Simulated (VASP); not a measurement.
**TaN: Cu into a neighbouring Ta vacancy**

Aim: the barrier for one hop in TaN: Cu into a neighbouring Ta vacancy. The start is a cell from a database of measured crystal structures.

Calculated with VASP 6.6.1; PBEsol; plane waves and PAW (Ta, N), in the first sound run; inputs show where later runs differ.

Report form: the programs' logs are mostly left out.

## Step 1: The host crystal

It takes space group P-6m2 (No. 187, hexagonal). The conventional cell has a = 2.938 Å, b = 2.938 Å, c = 2.883 Å, α = 90.00°, β = 90.00°, γ = 120.00°. Nearest to Ta lie 6 N at 2.23 Å. Nearest to N lie 6 Ta at 2.23 Å. Farther neighbours and most contacts between anions are not listed.

## Step 2: Relax the host

First cell and atoms are relaxed at a raised cutoff, so that later runs start from this functional's own cell.

Contents of INCAR:

```
SYSTEM = TaN
PREC = Accurate
ENCUT = 520
EDIFF = 1E-06
NELM = 120
ISMEAR = 0
SIGMA = 0.1
LREAL = .FALSE.
ALGO = Normal
GGA = PS
NBANDS = 11
LASPH = .TRUE.
LORBIT = 11
LWAVE = .FALSE.
LCHARG = .FALSE.
KPAR = 6
IBRION = 2
NSW = 40
ISIF = 3
EDIFFG = -0.02
POTIM = 0.4
```

Contents of POSCAR:

```
TaN
1.0
    2.9380000000      0.0000000000      0.0000000000
   -1.4690000000      2.5443826363      0.0000000000
    0.0000000000      0.0000000000      2.8830000000
Ta N
1 1
Direct
    0.0000000000      0.0000000000      0.5000000000
    0.6666666667      0.3333333333      0.0000000000
```

Contents of KPOINTS:

```
Automatic mesh
0
Gamma
7 7 7
0 0 0
```

The projector-augmented-wave data sets are Ta and N (PBE family, release 64).

The run is started by

```
mpirun -np 6 vasp_std
```

The job ended after 13 s (6 MPI ranks of AMD EPYC 7R43, shared host; peak memory 0.7 GiB; 74 s of CPU time).

The k-mesh is coarse for a metal. The PAW data sets were made with PBE, which is usual practice but a small mismatch for other functionals. The data set Ta keeps the semicore shell frozen, which is cheaper and a little less accurate. The run keeps the 12 symmetry operations of its start, so it cannot find a distortion of lower symmetry.

The steps of the relaxation:

```tsv
step	energy less that of the first step (eV)	largest force (eV/Å)	pressure (GPa)	volume (Å³)
1	0.0000	0.0000	-5.19	21.55
2	0.0135	0.0000	10.78	20.69
3	-0.0050	0.0000	-0.04	21.25
```

```tsv
conventional cell, symmetrised	before	after	change
a (Å)	2.938	2.925	-0.4 %
b (Å)	2.938	2.925	-0.4 %
c (Å)	2.883	2.869	-0.5 %
volume (Å³/atom)	10.78	10.63	-1.4 %
```

The relaxed structure:

```
Ta N
1.0
     2.92496    0.00000    0.00000
    -1.46248    2.53309    0.00000
     0.00000    0.00000    2.86855
Ta N
1 1
Cartesian
  0.0000 0.0000 1.4343
  1.4625 0.8444 0.0000
```

This step gave:

| Property | Result |
| --- | --- |
| electronic cycles | 26 |
| electrons | 10 |
| free energy (TOTEN) | -23.91 eV |
| Fermi energy | 8.591 eV |
| labelled metallic, from the levels on this mesh | yes |

The run ended after 3 ionic steps, 0.005 eV below its first step, once forces and stress met EDIFFG = -0.02.

## Step 3: Relax the start

This step: PBEsol, no spin polarisation; plane waves and PAW (Cu, Ta, N) (VASP 6.6.1).

System of this step: Ta25CuN27. The cell holds 53 atoms: 1 Cu, 25 Ta and 27 N. Its edges and angles: a = 8.775 Å, b = 8.775 Å, c = 8.606 Å, α = 90.0°, β = 90.0°, γ = 120.0°. It derives from TaN. Nearest the centre at fractional (0.000, 0.000, 0.333): Cu1 at 1.44 Å, N28 at 1.68 Å, N52 at 1.70 Å, N46 at 1.70 Å, Ta9 at 3.21 Å, Ta13 at 3.23 Å, Ta24 at 3.24 Å, Ta19 at 3.25 Å.

A path needs two true minima; the start is relaxed with symmetry off.

Contents of INCAR:

```
SYSTEM = Ta25CuN27
PREC = Normal
ENCUT = 400
EDIFF = 1E-05
NELM = 120
ISMEAR = 1
SIGMA = 0.15
LREAL = Auto
ALGO = Fast
GGA = PS
NBANDS = 174
LASPH = .TRUE.
LORBIT = 11
LWAVE = .FALSE.
LCHARG = .FALSE.
KPAR = 6
IBRION = 2
NSW = 60
ISIF = 2
EDIFFG = -0.05
POTIM = 0.4
MAXMIX = 40
ISYM = 0
```

Contents of POSCAR:

```
Ta25CuN27
1.0
    8.7748913130      0.0000000000      0.0000000000
   -4.3874456565      7.5992787924      0.0000000000
    0.0000000000      0.0000000000      8.6056588401
Cu Ta N
1 25 27
Direct
    0.0018688451      0.0021623582      0.5007679530
   -0.0017788249      0.0023827416      0.8343707311
   -0.0004591385      0.3348627366      0.1675139520
    0.0007077970      0.3334081358      0.5012705895
   -0.0018929242      0.3329045822      0.8322128629
    0.0014171794      0.6667712085      0.1659869820
   -0.0021205926      0.6659897808      0.5000189229
    0.0010747146      0.6700724210      0.8356730131
    0.3246681894     -0.0049715593      0.1662604872
    0.3326521999      0.0005622718      0.5005050675
    0.3366970519     -0.0029266482      0.8324557596
    0.3388402864      0.3350353448      0.1682076606
    0.3299930685      0.3289958818      0.5003891968
    0.3319667114      0.3301031529      0.8317454789
    0.3319259169      0.6641802423      0.1664382822
    0.3335977896      0.6667603236      0.4988233518
    0.3358593214      0.6690120655      0.8340790015
    0.6657645231      0.0019255835      0.1655012939
    0.6672600960     -0.0028207609      0.5021252695
    0.6649776909     -0.0032864932      0.8326038146
    0.6671489483      0.3340512734      0.1643840103
    0.6644053444      0.3338586056      0.4989152495
    0.6682029009      0.3353322586      0.8295014655
    0.6688580064      0.6698897277      0.1659751988
    0.6658085218      0.6686464436      0.5005890229
    0.6682543164      0.6657581181      0.8298895103
    0.2213848106      0.1099377678      0.0018018930
    0.2205174982      0.1068189953      0.3305557120
    0.2251310937      0.1129001362      0.6651787077
    0.2228061684      0.4456171177      0.0010885961
    0.2245568933      0.4451194706      0.3331129473
    0.2230215149      0.4472229786      0.6614355640
    0.2219496201      0.7778646284     -0.0033125853
    0.2221237511      0.7760637177      0.3353377000
    0.2228165172      0.7795388745      0.6694993228
    0.5552759664      0.1088063631     -0.0035193555
    0.5594054712      0.1108182091      0.3317330724
    0.5556324698      0.1106073493      0.6686470898
    0.5556509790      0.4444806309     -0.0016607205
    0.5552653295      0.4417234843      0.3348808951
    0.5570226042      0.4404317319      0.6609350213
    0.5603143798      0.7844834084     -0.0023262016
    0.5534799643      0.7793278431      0.3313794525
    0.5539441141      0.7768615923      0.6679030673
    0.8883307814      0.1118424511     -0.0004102725
    0.8865428248      0.1102693832      0.3311245549
    0.8874248264      0.1081532877      0.6641267232
    0.8921396548      0.4443044726     -0.0001252711
    0.8895009865      0.4433368209      0.3328022052
    0.8902295359      0.4451877145      0.6639724006
    0.8900113070      0.7762238542     -0.0024543826
    0.8863225744      0.7767499294      0.3371152640
    0.8864202178      0.7781990701      0.6616982514
```

Contents of KPOINTS:

```
Automatic mesh
0
Gamma
3 3 2
0 0 0
```

The projector-augmented-wave data sets are Cu, Ta and N (PBE family, release 64).

The run is started by

```
mpirun -np 6 vasp_std
```

Wall time 59 min (6 MPI ranks); peak memory 4.3 GiB.

The stop cut the electronic loop of the last step short, so that step is set aside; the step before it may be unsound too where the loop had begun to diverge.

The run met its time limit with a largest force of 0.33 eV/Å at its last finished step, so it is continued.

## Step 4: Going on with the relaxation

The relaxation goes on from where it stopped.

Edit INCAR of step 3 so:

```diff
@@ -20,3 +20,3 @@
 EDIFFG = -0.05
-POTIM = 0.4
+POTIM = 0.25
 MAXMIX = 40
```

Contents of POSCAR:

```
Ta25CuN27
1.0
    8.7748913130      0.0000000000      0.0000000000
   -4.3874456565      7.5992787924      0.0000000000
    0.0000000000      0.0000000000      8.6056588401
Cu Ta N
1 25 27
Direct
    0.0007848701      0.9990437551      0.3644242277
    0.9996831572      0.9993183204      0.8336157483
    0.9951136477      0.3281636152      0.1681888553
    0.9961374121      0.3294793585      0.5034069994
    0.9961833077      0.3314064508      0.8354686467
    0.9963008819      0.6667674498      0.1670256749
    0.9964786516      0.6666618938      0.5027944367
    0.9967247540      0.6640960814      0.8346348205
    0.3332290568      0.0045351439      0.1674479005
    0.3338524128      0.0051686939      0.5030226529
    0.3353881063      0.0027441748      0.8347020761
    0.3319261293      0.3283129470      0.1676290324
    0.3339787712      0.3299354207      0.5034326640
    0.3343023684      0.3315765545      0.8353762138
    0.3327414489      0.6659828650      0.1676651830
    0.3339372394      0.6668504435      0.5018184440
    0.3330057029      0.6667553935      0.8343147502
    0.6721244663      0.0036319681      0.1680045268
    0.6716466360      0.0039391673      0.5034219054
    0.6673800361      0.0022062295      0.8354224789
    0.6666432278      0.3333124546      0.1689665995
    0.6671583429      0.3339833366      0.5026928113
    0.6661156389      0.3330347509      0.8354470210
    0.6706369490      0.6662469742      0.1677071253
    0.6723339827      0.6675325845      0.5029983308
    0.6677149300      0.6643613317      0.8350849575
    0.2314566157      0.1157643995      0.9944604026
    0.2497964284      0.1251153144      0.3366683111
    0.2348406515      0.1179666972      0.6755629434
    0.2203909265      0.4426812506      0.0030660802
    0.2201621859      0.4412208337      0.3348706569
    0.2214537303      0.4436515836      0.6660693213
    0.2220100449      0.7783185232      0.0022456328
    0.2214711126      0.7801642481      0.3344630549
    0.2221418436      0.7785275691      0.6659112412
    0.5546527039      0.1094815409      0.0040775799
    0.5548095991      0.1085347564      0.3353442997
    0.5551349029      0.1103596693      0.6676238067
    0.5540141348      0.4441354358      0.0040939058
    0.5546450230      0.4463820707      0.3360784662
    0.5554471058      0.4454126998      0.6673936358
    0.5559335493      0.7774091640      0.0028234616
    0.5601403789      0.7799807166      0.3347107086
    0.5575188691      0.7786596098      0.6665846107
    0.8839045858      0.1146007554      0.9946324305
    0.8757258086      0.1242178311      0.3367675216
    0.8823683753      0.1171314837      0.6761933144
    0.8891240666      0.4441929423      0.0039659071
    0.8914275385      0.4455172239      0.3353883084
    0.8895324777      0.4446053366      0.6675243886
    0.8837770600      0.7672985167      0.9944356858
    0.8759165111      0.7497086855      0.3347693921
    0.8836014364      0.7654648620      0.6762846288
```

KPOINTS is that of step 3.

The run is started by

```
mpirun -np 6 vasp_std
```

Elapsed: 24 min, on 6 MPI ranks; peak memory 4 GiB.

This run has no spin polarisation, so a moment on Cu, if there is one, isn't seen. Its electron count is odd, so without a moment it is a metal by construction.

Relaxation path:

```tsv
step	energy less that of the first step (eV)	largest force (eV/Å)
1	0.0000	0.3257
2	-0.0193	0.1584
3	-0.0201	0.1439
4	-0.0263	0.0972
5	-0.0292	0.0871
6	-0.0292	0.0941
7	-0.0318	0.0451
```

The atoms that moved most (Å):

```tsv
atom	dx	dy	dz	length
N47	0.020	-0.010	0.001	0.022
N29	-0.015	-0.015	0.005	0.022
Ta2	0.001	0.004	0.020	0.020
N53	-0.007	0.017	-0.001	0.019
N46	-0.006	0.004	-0.013	0.015
N28	0.006	0.001	-0.013	0.014
Ta3	0.007	0.005	-0.009	0.012
Ta18	-0.010	-0.001	-0.006	0.012
```

Numbers from this step:

```
electronic cycles       : 53
electrons               : 271
free energy (TOTEN)     : -616.5853 eV
energy at zero smearing : -616.5768 eV
Fermi energy            : 7.867 eV
```

The run ended after 7 ionic steps, 0.032 eV below its first step, once the forces on the free atoms met EDIFFG = -0.05.

## Step 5: Relax the end

The end state is relaxed in the same way, so that both ends share their errors.

Edit INCAR of step 4 so:

```diff
@@ -20,3 +20,3 @@
 EDIFFG = -0.05
-POTIM = 0.25
+POTIM = 0.4
 MAXMIX = 40
```

Contents of POSCAR:

```
Ta25CuN27
1.0
    8.7748913130      0.0000000000      0.0000000000
   -4.3874456565      7.5992787924      0.0000000000
    0.0000000000      0.0000000000      8.6056588401
Cu Ta N
1 25 27
Direct
    0.0011801810      0.0023675047      0.1661166488
   -0.0011297962      0.0006092975      0.8349605225
    0.0041082352      0.3385245466      0.1671527828
   -0.0015160170      0.3330017777      0.4998315096
    0.0002083235      0.3332543052      0.8337376392
   -0.0027165318      0.6688501080      0.1653309427
   -0.0018346732      0.6683451185      0.5030615344
    0.0013357967      0.6670908104      0.8311668047
    0.3410366421      0.0023166899      0.1640188865
    0.3316708160      0.0002289145      0.4963867238
    0.3331135820     -0.0012081977      0.8361832501
    0.3319584862      0.3261976945      0.1667635857
    0.3311069406      0.3362537104      0.5003906868
    0.3331816628      0.3305301075      0.8375827005
    0.3365363987      0.6638643717      0.1675331085
    0.3317677058      0.6666046347      0.4970585936
    0.3363136311      0.6641159523      0.8326452191
    0.6669575275     -0.0017042688      0.1661104921
    0.6652063786     -0.0003512458      0.4972795979
    0.6653961375     -0.0005445067      0.8325577367
    0.6664101788      0.3325619385      0.1684171693
    0.6657502095      0.3329736950      0.4984550135
    0.6638026538      0.3300054049      0.8345390165
    0.6630811216      0.6647037004      0.1675015700
    0.6670577075      0.6656136332      0.4953071209
    0.6679666767      0.6673497933      0.8300508857
    0.2230553765      0.1092659365     -0.0026173199
    0.2222055628      0.1106414075      0.3338042420
    0.2209470918      0.1158805903      0.6652660566
    0.2195273270      0.4460731310     -0.0008245833
    0.2225157540      0.4435506532      0.3331944936
    0.2217998639      0.4424793819      0.6682440929
    0.2200067778      0.7754889102      0.0001790274
    0.2229351251      0.7771748802      0.3313287923
    0.2213184145      0.7731448940      0.6642708847
    0.5538545998      0.1075290359      0.0000650601
    0.5566131745      0.1134764403      0.3312073128
    0.5545674089      0.1119879882      0.6609551607
    0.5617019021      0.4426057154     -0.0016961747
    0.5574658484      0.4443396138      0.3291978484
    0.5581100716      0.4466956523      0.6656209681
    0.5555532376      0.7790568060     -0.0021120527
    0.5568170040      0.7783022973      0.3317647547
    0.5520857566      0.7771840219      0.6646321397
    0.8913609376      0.1114903191      0.0018176052
    0.8895416787      0.1118030218      0.3315136030
    0.8927600330      0.1158081312      0.6659469367
    0.8873301195      0.4440290452     -0.0011185205
    0.8874719069      0.4448081464      0.3326572258
    0.8921686788      0.4444449751      0.6674194550
    0.8906629972      0.7769862399      0.0033390507
    0.8863831429      0.7756503978      0.3324821096
    0.8867834068      0.7740897483      0.6665851046
```

KPOINTS is that of step 4.

The run is started by

```
mpirun -np 6 vasp_std
```

The job ended after 50 min (6 MPI ranks; peak memory 4.2 GiB).

Relaxation path:

```tsv
step	energy less that of the first step (eV)	largest force (eV/Å)
1	0.0000	2.4533
2	-1.6420	1.4271
3	-1.7006	0.9342
4	-2.0830	0.8737
5	-2.1213	0.8505
6	-2.2016	0.8699
7	-2.2031	0.8750
8	-2.2627	0.8931
9	-2.2932	0.9171
10	-2.3333	0.9083
11	-2.4373	0.8788
12	-2.5416	0.6246
13	-2.5944	0.5049
14	-2.6821	0.6194
```

The atoms that moved most (Å):

```tsv
atom	dx	dy	dz	length
Cu1	0.007	-0.035	0.914	0.915
N28	0.152	0.091	-0.047	0.183
N46	-0.150	0.068	-0.032	0.168
N52	0.025	-0.158	-0.042	0.165
N45	-0.114	0.044	-0.096	0.156
N51	-0.014	-0.108	-0.108	0.154
N29	0.119	0.007	0.036	0.124
N27	0.065	0.071	-0.058	0.112
```

The run met its time limit with a largest force of 0.62 eV/Å at its last finished step, so it is continued.

## Step 6: Going on with the relaxation

Edit INCAR of step 5 so:

```diff
@@ -20,3 +20,3 @@
 EDIFFG = -0.05
-POTIM = 0.4
+POTIM = 0.25
 MAXMIX = 40
```

Contents of POSCAR:

```
Ta25CuN27
1.0
    8.7748913130      0.0000000000      0.0000000000
   -4.3874456565      7.5992787924      0.0000000000
    0.0000000000      0.0000000000      8.6056588401
Cu Ta N
1 25 27
Direct
    0.9997821546      0.9981760604      0.2520952559
    0.9996564946      0.9992357994      0.8334948114
    0.9967628612      0.3285053649      0.1626829899
    0.9965428568      0.3275076410      0.4974336932
    0.9967294328      0.3329312008      0.8295423377
    0.9977720792      0.6672869477      0.1637124907
    0.9981181711      0.6673771684      0.4984912215
    0.9975021677      0.6639891277      0.8297364613
    0.3320024421      0.0026409626      0.1635110509
    0.3324572225      0.0033046535      0.4989387584
    0.3352425740      0.0025790429      0.8303962787
    0.3325079556      0.3302415951      0.1631871085
    0.3317118410      0.3282930061      0.4981335961
    0.3365945595      0.3339893937      0.8300713537
    0.3324019619      0.6666709112      0.1648116994
    0.3336422404      0.6659776692      0.4986432975
    0.3332501096      0.6659593856      0.8315671311
    0.6701545080      0.0032092010      0.1641832364
    0.6711731819      0.0010674238      0.4998442330
    0.6662674780      0.0029448805      0.8308384881
    0.6675698891      0.3345699243      0.1653605073
    0.6669850899      0.3327743788      0.4979862231
    0.6665723876      0.3332948979      0.8314836177
    0.6707215734      0.6681551541      0.1636928211
    0.6715267086      0.6675451373      0.4990782073
    0.6671504514      0.6637920768      0.8303109878
    0.2354498586      0.1189098748      0.9914166839
    0.2455195978      0.1224953981      0.3283044657
    0.2359046806      0.1168127624      0.6693095087
    0.2206532815      0.4455785934      0.9981887356
    0.2211318784      0.4412224378      0.3308658139
    0.2220350721      0.4434030218      0.6628249100
    0.2215763540      0.7782328297      0.0003461366
    0.2206606243      0.7788072592      0.3309817647
    0.2240142662      0.7773114497      0.6636839449
    0.5548747877      0.1124138513      0.0011155965
    0.5539234750      0.1083106151      0.3309283769
    0.5572122439      0.1118118399      0.6648502267
    0.5562651974      0.4452871616      0.9991794019
    0.5550607763      0.4463467782      0.3313315014
    0.5555494617      0.4436779323      0.6634386969
    0.5549149960      0.7785656239      0.0006509941
    0.5598136164      0.7792862890      0.3323573569
    0.5547316730      0.7760909568      0.6644109683
    0.8811822083      0.1172216268      0.9913094150
    0.8763941388      0.1207509483      0.3280878871
    0.8837748066      0.1176390100      0.6693128953
    0.8878214591      0.4433378473      0.9981524448
    0.8913144574      0.4442343735      0.3296640987
    0.8894839094      0.4436126522      0.6640616196
    0.8818781812      0.7624795811      0.9915546865
    0.8792145462      0.7549585534      0.3278725285
    0.8823392327      0.7647245986      0.6698344982
```

KPOINTS is that of step 5.

The run is started by

```
mpirun -np 6 vasp_std
```

Run time: 49 min. Hardware: 6 MPI ranks; peak memory 4 GiB.

The steps of the relaxation:

```tsv
step	energy less that of the first step (eV)	largest force (eV/Å)
1	0.0000	0.5052
2	-0.0791	0.4975
3	-0.0975	0.4943
4	-0.1292	0.4794
5	-0.1347	0.4662
6	-0.1500	0.4305
7	-0.1575	0.3797
8	-0.1717	0.3273
9	-0.1828	0.2605
10	-0.1966	0.1932
11	-0.2005	0.1644
12	-0.2112	0.1174
13	-0.2135	0.0977
14	-0.2137	0.0934
15	-0.2177	0.0683
16	-0.2179	0.0818
17	-0.2200	0.0432
```

The atoms that moved most (Å):

```tsv
atom	dx	dy	dz	length
Cu1	-0.006	0.013	0.376	0.376
N46	-0.027	0.029	0.021	0.045
N51	-0.004	0.037	-0.024	0.044
N52	-0.014	-0.035	0.021	0.043
N45	0.031	-0.011	-0.021	0.039
Ta2	0.001	0.003	-0.037	0.037
N27	-0.014	-0.023	-0.023	0.035
N28	0.027	0.014	0.016	0.035
```

Numbers from this step:

```yaml
electronic_cycles: 132
free_energy_toten: -616.5843 eV
energy_at_zero_smearing: -616.5750 eV
fermi_energy: 7.865 eV
```

The run ended after 17 ionic steps, 0.220 eV below its first step, once the forces on the free atoms met EDIFFG = -0.05.

(Continued in part 2 of 2.)

[Lines on the potential files, build, host, timing and source positions are cut from VASP's logs without a mark.]

[Logs are printed without paths, hosts, clocks, repeated set-up lines and the standing remarks that a program may print on its own settings, such as how far it seeks lower states.]

[Hosts, paths, dates, database ids (printed as entryN), source tags and the programs' standing remarks are cut or masked in the printed files.]

[Runs that stopped without an error message from VASP are left out.]
